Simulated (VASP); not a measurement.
# V2O5 (Pmmn) in VASP: single point with LDA

Aim: the single point of V2O5 with LDA.

Program: VASP 6.6.1. These are calculated values, not measurements. Logs are shortened: lines on timing, memory, paths and dates and some standing lists are left out, and cuts for length are marked.

**1. The cell of the first run**

Symmetry: Pmmn, No. 59, orthorhombic system. The conventional cell has a = 3.519 Å, b = 11.598 Å, c = 3.987 Å, α = 90.00°, β = 90.00°, γ = 90.00°. Within 2.1 Å of V (site symmetry m) lie 5 O at 1.58 to 2.02 Å. Within 2.1 Å of O (site symmetry m) lie 1 V at 1.58 Å. Within 2.5 Å of O (site symmetry m) lie 3 V at 1.85 to 2.02 Å and 2 O at 2.36 Å. Within 2.3 Å of O (site symmetry mm2) lie 2 V at 1.76 Å.

**2. Single point, LDA**

INCAR

```
SYSTEM = V2O5
  PREC = Accurate
  ENCUT = 520
  EDIFF = 1E-6
  ISMEAR = 0
  SIGMA = 0.01
  LREAL = .False.
  LASPH = .True.
  NELM = 60
  ALGO = Normal
  ISIF = 2
  LWAVE = .False.
  LCHARG = .False.
  GGA = CA
  NBANDS = 69
  LUSENCCL = .False.
```

KPOINTS

```
regular mesh
0
Gamma
  4 2 4
  0 0 0
```

POSCAR

```
V2O5
1.0
    3.5191119331      0.0000000000      0.0000000000
    0.0000000000     11.5977513956      0.0000000000
    0.0000000000      0.0000000000      3.9866713067
V O
4 10
Direct
    0.0000000000      0.8519095740      0.1052201263
    0.0000000000      0.1480904260      0.1052201263
    0.5000000000      0.3519095740      0.8947798737
    0.5000000000      0.6480904260      0.8947798737
    0.0000000000      0.8515077704      0.5023177127
    0.0000000000      0.1484922296      0.5023177127
    0.5000000000      0.3515077704      0.4976822873
    0.5000000000      0.6484922296      0.4976822873
    0.0000000000      0.6819885512      0.9958537624
    0.0000000000      0.3180114488      0.9958537624
    0.5000000000      0.1819885512      0.0041462376
    0.5000000000      0.8180114488      0.0041462376
    0.0000000000      0.0000000000      1.0113960463
    0.5000000000      0.5000000000     -0.0113960463
```

Potentials or basis: VASP PAW LDA potentials, release 64 (V_sv, O).

Started as:

```bash
$ cat potpaw_LDA.64/V_sv/POTCAR potpaw_LDA.64/O/POTCAR > POTCAR
$ mpirun -np 1 vasp_std > vasp.out
```

OUTCAR:

```text
SYSTEM = V2O5
   PREC = Accurate
   ENCUT = 520
   EDIFF = 1E-6
   ISMEAR = 0
   LREAL = .False.
   LASPH = .True.
   NELM = 60
   ISIF = 2
   GGA = CA

 ion  position               nearest neighbor table
   1  0.000  0.852  0.105-   5 1.58  13 1.76  12 1.85  12 1.85   9 2.02   5 2.40
   2  0.000  0.148  0.105-   6 1.58  13 1.76  11 1.85  11 1.85  10 2.02   6 2.40
   3  0.500  0.352  0.895-   7 1.58  14 1.76  10 1.85  10 1.85  11 2.02   7 2.40
   4  0.500  0.648  0.895-   8 1.58  14 1.76   9 1.85   9 1.85  12 2.02   8 2.40
   5  0.000  0.852  0.502-   1 1.58   1 2.40
   6  0.000  0.148  0.502-   2 1.58   2 2.40
   7  0.500  0.352  0.498-   3 1.58   3 2.40
   8  0.500  0.648  0.498-   4 1.58   4 2.40
   9  0.000  0.682  0.996-   4 1.85   4 1.85   1 2.02
  10  0.000  0.318  0.996-   3 1.85   3 1.85   2 2.02
  11  0.500  0.182  0.004-   2 1.85   2 1.85   3 2.02
  12  0.500  0.818  0.004-   1 1.85   1 1.85   4 2.02
  13  0.000  0.000  0.011-   1 1.76   2 1.76
  14  0.500  0.500  0.989-   3 1.76   4 1.76

  LATTYP: Found a simple orthorhombic cell.
 ALAT       =     3.5191119331
 B/A-ratio  =     1.1328628877
 C/A-ratio  =     3.2956472019

  Lattice vectors:

 A1 = (  -3.5191119331,   0.0000000000,   0.0000000000)
 A2 = (   0.0000000000,   0.0000000000,   3.9866713067)
 A3 = (   0.0000000000,  11.5977513956,   0.0000000000)

Analysis of symmetry for initial positions (statically):
=====================================================================
 Subroutine PRICEL returns:
 Original cell was already a primitive cell.

 Routine SETGRP: Setting up the symmetry group for a
 simple orthorhombic supercell.

 Subroutine GETGRP returns: Found  8 space group operations
 (whereof  4 operations were pure point group operations)
 out of a pool of  8 trial point group operations.

The static configuration has the point symmetry C_2v.
 The point group associated with its full space group is D_2h.

Analysis of symmetry for dynamics (positions and initial velocities):
=====================================================================
 Subroutine PRICEL returns:
 Original cell was already a primitive cell.

 Routine SETGRP: Setting up the symmetry group for a
 simple orthorhombic supercell.

 Subroutine GETGRP returns: Found  8 space group operations
 (whereof  4 operations were pure point group operations)
 out of a pool of  8 trial point group operations.

The dynamic configuration has the point symmetry C_2v.
 The point group associated with its full space group is D_2h.

 Subroutine INISYM returns: Found  8 space group operations
 (whereof  4 operations are pure point group operations),
 and found     1 'primitive' translations

----------------------------------------------------------------------------------------

                                     Primitive cell

  volume of cell :     162.7111

  direct lattice vectors                    reciprocal lattice vectors
     3.519111933  0.000000000  0.000000000     0.284162601  0.000000000  0.000000000
     0.000000000 11.597751396  0.000000000     0.000000000  0.086223611  0.000000000
     0.000000000  0.000000000  3.986671307     0.000000000  0.000000000  0.250835828

  length of vectors
     3.519111933 11.597751396  3.986671307     0.284162601  0.086223611  0.250835828

  position of ions in fractional coordinates (direct lattice)
     0.000000000  0.851909574  0.105220126
     0.000000000  0.148090426  0.105220126
     0.500000000  0.351909574  0.894779874
     0.500000000  0.648090426  0.894779874
     0.000000000  0.851507770  0.502317713
     0.000000000  0.148492230  0.502317713
     0.500000000  0.351507770  0.497682287
     0.500000000  0.648492230  0.497682287
     0.000000000  0.681988551  0.995853762
     0.000000000  0.318011449  0.995853762
     0.500000000  0.181988551  0.004146238
     0.500000000  0.818011449  0.004146238
     0.000000000  0.000000000  0.011396046
     0.500000000  0.500000000  0.988603954

  ion indices of the primitive-cell ions
   primitive index   ion index
                 1           1
                 2           2
                 3           3
                 4           4
                 5           5
                 6           6
                 7           7
                 8           8
                 9           9
                10          10
                11          11
                12          12
                13          13
                14          14

----------------------------------------------------------------------------------------

 KPOINTS: regular mesh

Automatic generation of k-mesh.
 Grid dimensions read from file:
 generate k-points for:    4    2    4

 Generating k-lattice:

  Cartesian coordinates                     Fractional coordinates (reciprocal lattice)
     0.071040650  0.000000000  0.000000000     0.250000000  0.000000000  0.000000000
     0.000000000  0.043111805  0.000000000     0.000000000  0.500000000  0.000000000
     0.000000000  0.000000000  0.062708957     0.000000000  0.000000000  0.250000000

  Length of vectors
     0.071040650  0.043111805  0.062708957

  Shift w.r.t. Gamma in fractional coordinates (k-lattice)
     0.000000000  0.000000000  0.000000000

 Subroutine IBZKPT returns following result:
 ===========================================

 Found     18 irreducible k-points:

 Following reciprocal coordinates:
            Coordinates               Weight
  0.000000  0.000000  0.000000      1.000000
  0.250000  0.000000  0.000000      2.000000
  0.500000  0.000000  0.000000      1.000000
  0.000000  0.500000  0.000000      1.000000
  0.250000  0.500000  0.000000      2.000000
  0.500000  0.500000  0.000000      1.000000
[... 10 lines left out ...]
  0.250000  0.500000  0.500000      2.000000
  0.500000  0.500000  0.500000      1.000000
   k-points           NKPTS =     18   k-points in BZ     NKDIM =     18   number of bands    NBANDS=     69
   number of dos      NEDOS =    301   number of ions     NIONS =     14
   total plane-waves  NPLWV =  75600
   dimension x,y,z NGX =    28 NGY =   90 NGZ =   30
   dimension x,y,z NGXF=    56 NGYF=  180 NGZF=   60
   ions per type =               4  10
   NGX,Y,Z   is equivalent  to a cutoff of  13.23, 12.90, 12.51 a.u.
   NGXF,Y,Z  is equivalent  to a cutoff of  26.45, 25.80, 25.02 a.u.
 SYSTEM =  V2O5
   PREC   = accura    normal or accurate (medium, high low for compatibility)
   ISTART =      0    job   : 0-new  1-cont  2-samecut
   ICHARG =      2    charge: 1-file 2-atom 10-const
   ISPIN  =      1    spin polarized calculation?
   LNONCOLLINEAR =      F non collinear calculations
   LSORBIT =      F    spin-orbit coupling
   LASPH  =      T    aspherical Exc in radial PAW
   ENCUT  =  520.0 eV  38.22 Ry    6.18 a.u.   6.54 21.56  7.41*2*pi/ulx,y,z
   NELM   =     60;   NELMIN=  2; NELMDL= -5     # of ELM steps
   EDIFF  = 0.1E-05   stopping-criterion for ELM
   LREAL  =      F    real-space projection
   EDIFFG = 0.1E-04   stopping-criterion for IOM
   NSW    =      0    number of steps for IOM
   IBRION =     -1    ionic relax: 0-MD 1-quasi-New 2-CG
   NFREE  =      0    steps in history (QN), initial steepest desc. (CG)
   ISIF   =      2    stress and relaxation
   ISYM   =      2    0-nonsym 1-usesym 2-fastsym
   POTIM  = 0.5000    time-step for ionic-motion
   TEBEG  =    0.0;   TEEND  =   0.0 temperature during run
   PSTRESS=    0.0 pullay stress
   NELECT =     112.0000    total number of electrons
   NUPDOWN=      -1.0000    fix difference up-down
   EMIN   =  10.00;   EMAX   =-10.00  energy-range for DOS
   EFERMI =   0.00;   METHOD = LEGACY
   ISMEAR =     0;   SIGMA  =   0.01  broadening in eV -4-tet -1-fermi 0-gaus
   EFERMI_NEDOS =   21; number of points for ismear=-14 and -15
   IALGO  =     38    algorithm
   IMIX   =      4    mixing-type and parameters
     AMIX     =   0.40;   BMIX     =  1.00
     AMIX_MAG =   1.60;   BMIX_MAG =  1.00
  volume/ion in A,a.u.               =      11.62        78.43
  Fermi-wavevector in a.u.,A,eV,Ry     =   1.445468  2.731538 28.427700  2.089377
  Thomas-Fermi vector in A             =   2.563646
   LORBIT       =      0    0 simple, 1 ext, 2 COOP (PROOUT), +10 PAW based schemes
   GGA     = CA    functional components
   LHFCALC =     F    Hartree Fock is set to
   AEXX    =    0.0000 exact exchange contribution
   IVDW    =     0    specifies the selected vdW correction
   LEPSILON=     F    determine dielectric tensor
   LRPA    =     F    only Hartree local field effects (RPA)
 non-spin polarized calculation
 Gauss-broadening in eV      SIGMA  =   0.01
  energy-cutoff  :      520.00
  volume of cell :      162.71
 maximum number of plane-waves:      4411
 NGX is ok and might be reduce to    28
   NGX = 13   NGY = 43   NGZ = 15

 number of electron     111.9999985 magnetization

 Free energy of the ion-electron system (eV)
  ---------------------------------------------------
  ext. energy  EPLUGINS =         0.00000000
  ---------------------------------------------------
  free energy    TOTEN  =      -128.50720494 eV

  energy without entropy =     -128.50720494  energy(sigma->0) =     -128.50720494

 E-fermi :   1.8510     XC(G=0): -10.9195

 val. band max:        1.7974476008   @ k =   0.5000   0.0000   0.5000
 cond. band min:       3.1448428096   @ k =   0.0000   0.0000   0.0000
 fundamental gap:      1.3473952088
 Fermi energy:         1.8510228780

 k-point     1 :       0.0000    0.0000    0.0000
  band No.  band energies     occupation
      1     -61.7942      2.00000
      2     -61.7921      2.00000
      3     -61.7787      2.00000
      4     -61.7766      2.00000
      5     -36.2553      2.00000
      6     -36.2523      2.00000
[... 60 lines left out ...]
     67       5.8516      0.00000
     68       5.9408      0.00000
[... 1205 lines left out ...]
     67       5.7064      0.00000
     68       5.7064      0.00000
 [bands above 68 left out]

------------------------ aborting loop because EDIFF is reached ----------------------------------------

  FORCE on cell =-STRESS in cart. coord.  units (eV):
  Direction    XX          YY          ZZ          XY          YZ          ZX
  --------------------------------------------------------------------------------------
  -------------------------------------------------------------------------------------
  Total        1.1740270      1.3027926      4.2668577      0.0000000      0.0000000      0.0000000
  in kB       11.5603597     12.8282833     42.0147167      0.0000000      0.0000000      0.0000000
  external PRESSURE =      22.1344533 kB  Pullay stress =       0.0000000 kB

 VOLUME and BASIS-vectors are now :
 -----------------------------------------------------------------------------
  energy-cutoff  :      520.00
  volume of cell :      162.71
      direct lattice vectors                 reciprocal lattice vectors
     3.519111933  0.000000000  0.000000000     0.284162601  0.000000000  0.000000000
     0.000000000 11.597751396  0.000000000     0.000000000  0.086223611  0.000000000
     0.000000000  0.000000000  3.986671307     0.000000000  0.000000000  0.250835828

 POSITION                                       TOTAL-FORCE (eV/Angst)
 -----------------------------------------------------------------------------------
      0.00000      9.88024      0.41948        -0.000000     -0.082176     -0.621313
      0.00000      1.71752      0.41948        -0.000000      0.082176     -0.621313
      1.75956      4.08136      3.56719         0.000000     -0.082176      0.621313
      1.75956      7.51639      3.56719         0.000000      0.082176      0.621313
      0.00000      9.87558      2.00258         0.000000     -0.001075      0.690135
      0.00000      1.72218      2.00258         0.000000      0.001075      0.690135
      1.75956      4.07670      1.98410        -0.000000     -0.001075     -0.690135
      1.75956      7.52105      1.98410        -0.000000      0.001075     -0.690135
      0.00000      7.90953      3.97014         0.000000     -0.006047      0.029168
      0.00000      3.68822      3.97014         0.000000      0.006047      0.029168
      1.75956      2.11066      0.01653        -0.000000     -0.006047     -0.029168
      1.75956      9.48709      0.01653        -0.000000      0.006047     -0.029168
      0.00000      0.00000      0.04543         0.000000      0.000000     -0.049270
      1.75956      5.79888      3.94124         0.000000      0.000000      0.049270
 -----------------------------------------------------------------------------------
    total drift:                                0.000000      0.000000      0.000000

  FREE ENERGIE OF THE ION-ELECTRON SYSTEM (eV)
  ---------------------------------------------------
  free  energy   TOTEN  =      -128.5072049426 eV

  energy  without entropy=     -128.5072049426  energy(sigma->0) =     -128.50720494
```

Run time: 3.2 min. Hardware: 1 × NVIDIA H100 80GB with 1 thread of AMD EPYC 7R13 (Zen 3), shared host; peak memory 1.4 GiB.

What came out:

```
Free energy            : -128.5072 eV
Pressure               : 2.2 GPa
Largest force          : 0.690 eV/Å
Band gap on the k mesh : 1.35 eV (least direct gap 1.86 eV)
```

Forces in eV/Å, atoms in the order of the input:
```
V    0.000 -0.082 -0.621
V    0.000  0.082 -0.621
V    0.000 -0.082  0.621
V    0.000  0.082  0.621
O    0.000 -0.001  0.690
O    0.000  0.001  0.690
O    0.000 -0.001 -0.690
O    0.000  0.001 -0.690
O    0.000 -0.006  0.029
O    0.000  0.006  0.029
O    0.000 -0.006 -0.029
O    0.000  0.006 -0.029
O    0.000  0.000 -0.049
O    0.000  0.000  0.049
```

Stress tensor (GPa, compression positive):
```
1.16 0.00 0.00
0.00 1.28 0.00
0.00 0.00 4.20
```

Levels at points of the mesh, in eV from the valence-band top:
| k point | band 52 | band 53 | band 54 | band 55 | band 56 | band 57 | band 58 | band 59 | band 60 | band 61 |
| --- | --- | --- | --- | --- | --- | --- | --- | --- | --- | --- |
| (0.00, 0.00, 0.00) | -1.32 | -1.30 | -1.08 | -0.97 | -0.97 | 1.35 | 1.51 | 2.69 | 2.81 | 2.85 |
| (0.50, 0.00, 0.00) | -1.34 | -1.21 | -1.21 | -1.02 | -1.02 | 1.81 | 1.81 | 2.63 | 2.63 | 2.92 |
| (0.00, 0.50, 0.00) | -1.52 | -1.07 | -1.07 | -1.01 | -1.01 | 1.43 | 1.43 | 2.83 | 2.83 | 2.89 |
| (0.50, 0.50, 0.00) | -1.50 | -1.14 | -1.14 | -1.12 | -1.12 | 1.96 | 1.96 | 2.63 | 2.63 | 2.89 |
| (0.00, 0.00, 0.50) | -1.19 | -1.03 | -0.65 | -0.34 | -0.17 | 1.69 | 1.90 | 3.13 | 3.16 | 3.25 |
| (0.50, 0.00, 0.50) | -0.39 | -0.21 | -0.21 | 0.00 | 0.00 | 1.97 | 1.97 | 2.87 | 2.87 | 3.49 |
| (0.00, 0.50, 0.50) | -1.17 | -0.82 | -0.82 | -0.26 | -0.26 | 1.79 | 1.79 | 3.14 | 3.14 | 3.43 |
| (0.50, 0.50, 0.50) | -0.54 | -0.09 | -0.09 | -0.04 | -0.04 | 2.01 | 2.01 | 2.81 | 2.81 | 3.46 |

Caveat: the k points lie up to 0.45 Å⁻¹ apart. A k mesh can miss the band edges.
